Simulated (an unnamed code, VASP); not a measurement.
# Cross-check of RbAu between VASP and the unnamed code

Wanted: the spread between two codes on one cell, functional and k mesh. The structure shown is the end of the unnamed-code relaxation below.

Program: the unnamed code. Level of theory: plane waves, with VASP 6.6.1 beside it; HSE06. Results are calculated unless marked as measured.

## 1. Starting point

It takes space group Pm-3m (No. 221, cubic). Conventional cell: a = 4.217 Å, b = 4.217 Å, c = 4.217 Å, α = 90.00°, β = 90.00°, γ = 90.00°. Nearest to Rb lie 8 Au at 3.65 Å. Nearest to Au lie 8 Rb at 3.65 Å. Farther neighbours are not listed.

## 2. The unnamed code: relaxation, HSE06

The unnamed code runs on its default PAW (the set named soft_2) files.

This run makes the geometry at which the two programs are then compared.

The input, input.yaml:

```yaml
crystal:
  lattice:
    - [4.098, 0.0, 0.0]
    - [0.0, 4.098, 0.0]
    - [0.0, 0.0, 4.098]
  atoms:
    - { symbol: Rb, position: [0.5, 0.5, 0.5] }
    - { symbol: Au, position: [0.0, 0.0, 0.0] }
kpoints:
  mp_grid: { grid: [4, 4, 4] }
hamiltonian:
  xc: hse06
scf:
  occupations: { method: gaussian, width: 0.01 }
output:
  forces: true
  stress: true
  eigenvalues: true
relax:
  adjacent_minimum: "off"
  f_tol: 0.005
  max_steps: 15
  cell: { stress_tol: 0.03 }
```

On the command line:

```
$ dft run input.yaml --threads 4 --pin off --max-ram 8192MiB --backend cpu --events-out ev --progress --plain --runs-dir out
```

Numbers of over 12 decimals in the logs are rounded to 6 here.

Output:

```text
Engine: dft, aarch64-unknown-linux-gnu
Pseudopotentials: kind: paw
Pseudopotential: Rb, paw, valence charge 9, recommended cutoff 420 eV (normal), Rb.paw
Pseudopotential: Au, paw, valence charge 19, recommended cutoff 420 eV (normal), Au.paw
Functional definition: HSE06
  parameter a = 0.25
  parameter omega = 0.11/bohr
  exchange = pbe_x - a*pbe_x_sr(omega) + a*exact_x_sr(omega)
  correlation = pbe_c
Crystal: 2 atoms, lattice volume = 68.820 Å³
Basis set: ecut = 420 eV, 1357 PW (Γ), exchange–correlation on 60×60×60 points (8 copies of the dense FFT grid, shifted against one another)
Bands: 18, of which v1, the nominal top of the filled ones, is band 14 counted from 1 (13 counted from 0)
Symmetry: 48 space group operations
Space group: Pm-3m (ITA 221), of the structure as read, at distance tolerance 4.1e-5 Å
k-points: 10 of 64
Non-local potential: Rb, projectors of the file, l = 0: 3, l = 1: 2, l = 2: 2
Non-local potential: Au, projectors of the file, l = 0: 3, l = 1: 2, l = 2: 2, l = 3: 1
PAW form: soft (Blöchl's): semilocal exchange-correlation on the pseudo side does not see the compensation charge
PAW frozen core: Rb, regenerated for the run's functional, and the local potential with it (the file was generated under x = pbe(κ = 0.804, μ = 0.219515), c = pbe(β = 0.066725))
PAW frozen core: Au, regenerated for the run's functional, and the local potential with it (the file was generated under x = pbe(κ = 0.804, μ = 0.219515), c = pbe(β = 0.066725))
PAW one-centre angular grid: Rb, 110 points (default); XC on 64 Gauss nodes
PAW one-centre angular grid: Au, 590 points (default); XC on 64 Gauss nodes
Initial density: superposition of atomic densities (neutral atoms: chi_scale 0, normalization atom), corrected by the library's trained network
Initial wavefunctions: pseudopotential atomic-orbital guess
Functional: x = pbe(κ = 0.804, μ = 0.219515), c = pbe(β = 0.066725), warm-up for x = pbe(κ = 0.804, μ = 0.219515) + 0.25 (exact − pbe) at short range (hse, ω = 0.207870 Å⁻¹), c = pbe(β = 0.066725); HSE06 as pw.x's `hse` composes it (authors' and Libxc's form: `xc: wpbeh`)
SCF iter   1: F=—  HF=-16417.178321 eV  |F-HF|=—  |Δ(HF+E_count)|=         —  Δρ=2.01e-3  dr2=1.88e-3  ethr=1.77e-3  ⟨swp⟩=8.3  Hψ=764  notcnv=0
preconditioner: auto → none  [insulator: Δε(μ)=0.234 eV  Ē_g=9.490 eV  σ=0.010 eV  W_gap=1.00  n_scr=18 (ndim 8)  ℏωp=19.0 eV  f_vac=0.019  D(μ)=0.00/eV (n_scr^D=0)]
SCF iter   2: F=—  HF=-16417.178547 eV  |F-HF|=—  |Δ(HF+E_count)|=   2.26e-4  Δρ=5.55e-4  dr2=2.57e-4  ethr=6.71e-6  ⟨swp⟩=4.9  Hψ=580  notcnv=0  defer=3
SCF iter   3: F=—  HF=-16417.178593 eV  |F-HF|=—  |Δ(HF+E_count)|=   4.62e-5  Δρ=3.90e-4  dr2=8.56e-5  ethr=9.17e-7  ⟨swp⟩=3.3  Hψ=430  notcnv=0
iter 4 solved again at ethr=8.98e-9 eV; its pass at ethr=3.06e-7 eV (dr2=2.52e-6 eV) is discarded
SCF iter   4: F=-16417.178597 eV  HF=-16417.178590 eV  |F-HF|=7.29e-6  |Δ(HF+E_count)|=   3.21e-6  Δρ=8.92e-5  dr2=2.59e-6  ethr=8.98e-9  ⟨swp⟩=2.5  Hψ=713  notcnv=0
SCF 1 stopped early in 4 iterations: F = -16417.178597 eV  dr2 = 2.59e-6
  greatest PAW one-centre occupation: 1.000 electrons in one spin orbital (limit 2), on the Au atom at site 1 (counted from 0), in its partial waves of l = 0
Initial density: handed on by an earlier stage of this run
Initial wavefunctions: those handed on with the density
Functional: x = pbe(κ = 0.804, μ = 0.219515) + 0.25 (exact − pbe) at short range (hse, ω = 0.207870 Å⁻¹), c = pbe(β = 0.066725); HSE06 as pw.x's `hse` composes it (authors' and Libxc's form: `xc: wpbeh`)
Exchange kernel: α = 0.2500, screened, ω = 0.2079 Å⁻¹, Wigner–Seitz truncation, v(0) = 1036.8641 eV·Å³, q-mesh 4×4×4, nearest image of the exchange supercell L = 16.39 Å, pair-density grid 20×20×20, without the augmentation charges, whose exchange is taken in its separable form by FFT convolution over the k-point mesh (sized by the pseudopotential files, 30×30×30 at the most), smooth part of the exact exchange by density-matrix convolution
Frozen-core exchange: fock
SCF iter   1: F=—  HF=-16422.468221 eV  |F-HF|=—  |Δ(HF+E_count)|=         —  Δρ=8.67e-3  dr2=8.44e-2  ethr=9.25e-8  ⟨swp⟩=6.9  Hψ=972  notcnv=0
preconditioner: auto → none  [insulator: Δε(μ)=0.475 eV  Ē_g=11.159 eV  σ=0.010 eV  W_gap=1.00  n_scr=18 (ndim 8)  ℏωp=19.0 eV  f_vac=0.020  D(μ)=0.00/eV (n_scr^D=0)]
SCF iter   2: F=—  HF=-16422.447321 eV  |F-HF|=—  |Δ(HF+E_count)|=   2.09e-2  Δρ=4.62e-3  dr2=1.45e-2  ethr=9.25e-8  ⟨swp⟩=6.6  Hψ=809  notcnv=0
SCF iter   3: F=—  HF=-16422.447023 eV  |F-HF|=—  |Δ(HF+E_count)|=   2.98e-4  Δρ=1.44e-3  dr2=6.66e-4  ethr=9.25e-8  ⟨swp⟩=5.7  Hψ=661  notcnv=0
SCF iter   4: F=—  HF=-16422.446911 eV  |F-HF|=—  |Δ(HF+E_count)|=   1.12e-4  Δρ=7.49e-4  dr2=1.71e-4  ethr=9.25e-8  ⟨swp⟩=3.7  Hψ=460  notcnv=0
[...]
hybrid outer 2: dexx = +2.198e-7 eV, tail = 1.01e-8 eV, Δε = 2.07e-3 eV (about 5.39e-5 eV left of the loop's levels)
[...]
Frozen-core exchange: fock
[...]
preconditioner: auto → none  [insulator: Δε(μ)=1.187 eV  Ē_g=11.504 eV  σ=0.010 eV  W_gap=1.00  n_scr=18 (ndim 8)  ℏωp=18.2 eV  f_vac=0.043  D(μ)=0.00/eV (n_scr^D=0)]
[...]
SCF iter   3: F=—  HF=-16422.469757 eV  |F-HF|=—  |Δ(HF+E_count)|=   2.05e-4  Δρ=1.30e-5  dr2=7.04e-9  ethr=2.02e-11  ⟨swp⟩=3.6  Hψ=860  notcnv=0  defer=4
SCF iter   4: F=—  HF=-16422.469759 eV  |F-HF|=—  |Δ(HF+E_count)|=   1.93e-6  Δρ=7.13e-6  dr2=3.30e-8  ethr=2.01e-11  ⟨swp⟩=5.0  Hψ=658  notcnv=0  defer=40
SCF iter   5: F=—  HF=-16422.469759 eV  |F-HF|=—  |Δ(HF+E_count)|=   4.48e-8  Δρ=6.58e-6  dr2=4.01e-8  ethr=2.01e-11  ⟨swp⟩=5.6  Hψ=627  notcnv=0  defer=1
SCF iter   6: F=—  HF=-16422.469759 eV  |F-HF|=—  |Δ(HF+E_count)|=   3.00e-8  Δρ=2.01e-6  dr2=3.63e-9  ethr=2.01e-11  ⟨swp⟩=3.9  Hψ=444  notcnv=0
SCF iter   7: F=-16422.469726 eV  HF=-16422.469759 eV  |F-HF|=3.34e-5  |Δ(HF+E_count)|=   5.54e-9  Δρ=2.89e-7  dr2=7.35e-11  ethr=1.30e-11  ⟨swp⟩=3.0  Hψ=381  notcnv=0
SCF 16 stopped early in 7 iterations: F = -16422.469726 eV  dr2 = 7.35e-11
hybrid outer 1: dexx = +2.942e-6 eV, tail = 2.94e-6 eV
Exchange kernel: α = 0.2500, screened, ω = 0.2079 Å⁻¹, Wigner–Seitz truncation, v(0) = 1038.9243 eV·Å³, q-mesh 4×4×4, nearest image of the exchange supercell L = 16.87 Å, pair-density grid 20×20×20, without the augmentation charges, whose exchange is taken in its separable form by FFT convolution over the k-point mesh (sized by the pseudopotential files, 30×30×30 at the most), smooth part of the exact exchange by density-matrix convolution
Frozen-core exchange: fock
SCF iter   1: F=—  HF=-16422.469728 eV  |F-HF|=—  |Δ(HF+E_count)|=         —  Δρ=4.88e-6  dr2=1.96e-8  ethr=1.35e-9  ⟨swp⟩=9.3  Hψ=716  notcnv=0
preconditioner: auto → none  [insulator: Δε(μ)=0.568 eV  Ē_g=10.818 eV  σ=0.010 eV  W_gap=1.00  n_scr=18 (ndim 8)  ℏωp=18.2 eV  f_vac=0.042  D(μ)=0.00/eV (n_scr^D=0)]
SCF iter   2: F=—  HF=-16422.469728 eV  |F-HF|=—  |Δ(HF+E_count)|=   2.56e-8  Δρ=1.51e-6  dr2=2.38e-10  ethr=6.96e-11  ⟨swp⟩=3.0  Hψ=380  notcnv=0
SCF iter   3: F=—  HF=-16422.469728 eV  |F-HF|=—  |Δ(HF+E_count)|=   2.22e-8  Δρ=1.38e-7  dr2=4.02e-11  ethr=1.00e-12  ⟨swp⟩=3.8  Hψ=423  notcnv=0
SCF iter   4: F=—  HF=-16422.469728 eV  |F-HF|=—  |Δ(HF+E_count)|=  6.08e-10  Δρ=2.12e-7  dr2=4.63e-11  ethr=1.00e-12  ⟨swp⟩=3.5  Hψ=395  notcnv=0
SCF iter   5: F=-16422.469728 eV  HF=-16422.469728 eV  |F-HF|=0.00e0  |Δ(HF+E_count)|=  1.46e-11  Δρ=2.43e-8  dr2=1.06e-12  ethr=1.00e-12  ⟨swp⟩=2.3  Hψ=327  notcnv=0
SCF 17 converged in 5 iterations: F = -16422.469728 eV  dr2 = 1.06e-12
  Residual-converged pass: ⟨swp⟩=4.7  Hψ=542  notcnv=0  max |occ|·‖R‖ = 9.8e-9 eV (tolerance 1.0e-8 eV)  dr2=7.70e-13  dr2_onsite=2.41e-14  max |Δocc| = 0.0e0
hybrid outer 2: dexx = +1.408e-9 eV, tail = 5.23e-11 eV, Δε = 1.91e-4 eV (about 2.54e-6 eV left of the loop's levels)
relax step   5: F+E_penalty+E_count = -16422.46972817 eV  Δ(F+E_penalty+E_count) = -1.095e-3 eV  max|allowed force component| = 2.054e-31 eV/Å  Δτ_max = 0.0000 Å  P = -0.003 GPa  Ω = 74.991 Å³  stress off target by 3.04e-3 GPa  SCF on the basis re-selected at this cell (its energy is not comparable with the rows above)  (12 SCF iters)
basis re-selected at this cell: Δ(F+E_penalty+E_count) = -1.095e-3 eV, ΔP = -0.013 GPa vs the last step (what re-selecting the basis moved, of the pressure what is left beyond the Pulay correction that the steps carried, after the strain that the cell walked since its last selection, with what the two solves' SCF thresholds leave and, on support functions, any second-order correction that the steps lacked; it is no m [...]
hybrid SCF converged: 2 outer / 12 inner (+0 warm-up), last move |dexx| = 1.41e-9 eV, tail = 5.23e-11 eV
Stability not checked: this state was not tested for a lower state beside it, because the functional holds exact exchange (a hybrid, or Hartree-Fock), whose exchange loop this test does not read (fock_operator; see scf.lower_state_search)
Free energy (F): -16422.469728 eV
Frozen-core exchange: fock
Harris-Foulkes:  -16422.469728 eV  (|F-HF|=0.00e0)
Internal energy: -16422.469728 eV  (E = F + TS)
E sigma→0 (E₀):  -16422.469728 eV
Fermi energy:    6.604111 eV
--- Per-component energies (eV) ---
  E_band       = -566.181793
  E_kinetic    = 802.172693
  E_local      = -3603.103601  (includes V_loc(G=0)·N_el)
  E_nonlocal   = 247.796931
  E_hartree    = 1431.958473
  E_xc         = -286.801255
  E_vxc        = -326.908675  (∫ρ·V_xc dr)
  E_exx        = -90.612612  (= α·E_x^exact, valence–valence)
  E_paw        = -12312.203308  (= ΣΔE_a)
  E_vpaw       = -368.832293  (= ΣTr[D̂ρ^β])
  E_aug_tail   = 0.001432  (compensation charges beyond the density's cutoff)
  E_ewald      = -2609.404335
  E_core_change = -2.274145  (= ΣΔE_core)
  E_smearing   = -0.000000  (= −TS)
  E_closure    = -0.000000  (closes the sum)
  Σ components = -16422.469728   (vs F -16422.469728, Δ=3.64e-12)
--- Forces (eV/Å), atoms counted from 1 ---
  atom   1  Rb    -0.00000000    -0.00000000    -0.00000000
  atom   2  Au    -0.00000000    -0.00000000     0.00000000
  max |Σ_I F_I| component: 5.09e-31 eV/Å
--- Stress (GPa, compression-positive) ---
       -0.003045       0.000000      -0.000000
        0.000000      -0.003045      -0.000000
       -0.000000      -0.000000      -0.003045
  P = ⅓ Tr σ = -0.0030 GPa (-0.030 kbar)
--- Band table (eV; the first three rows and the last of 10) ---
  k-point 0: bands = [... 10 lower, 2.4657, 2.8975, 2.8975, 2.8975, 11.4108, 11.4108, 12.9495, 12.9495]
  k-point 1: bands = [... 10 lower, 2.8626, 2.8626, 2.9113, 3.0454, 9.2202, 11.4361, 12.2225, 12.2225]
  k-point 2: bands = [... 10 lower, 2.8290, 2.8290, 2.9251, 4.4120, 6.8883, 11.4646, 11.6972, 11.6972]
  k-point 9: bands = [... 10 lower, 2.7211, 3.1262, 3.1262, 6.3201, 8.4259, 8.4259, 8.4259, 14.4923]
--- Relaxed structure (4 steps of the walk, 4 accepted, 1 SCFs on fresh bases) ---
  F+E_penalty+E_count = -16422.46972817 eV   max|allowed force component| = 2.054e-31 eV/Å   (the final SCF, on the basis selected at the relaxed cell)
  cell:  # Å, volume = 74.9907 Å³
    - [4.216990, 0, 0]
    - [0, 4.216990, 0]
    - [0, 0, 4.216990]
  atoms:
    - { symbol: Rb, position: [0.5, 0.5, 0.5] }
    - { symbol: Au, position: [0, 0, 0] }
```

Run time: 32 s. Hardware: 4 threads of Arm Neoverse V1, shared host; peak memory 0.97 GiB.

[end of part 1 of 2]

[Lines on the potential files, build, host, timing and source positions are cut from VASP's logs without a mark.]

[Logs are printed without paths, hosts, clocks, repeated set-up lines and the standing remarks that a program may print on its own settings, such as how far it seeks lower states.]

[Hosts, paths, dates, database ids (printed as entryN), source tags and the programs' standing remarks are cut or masked in the printed files.]

[VASP runs that did not converge can be left out without a line of their own.]
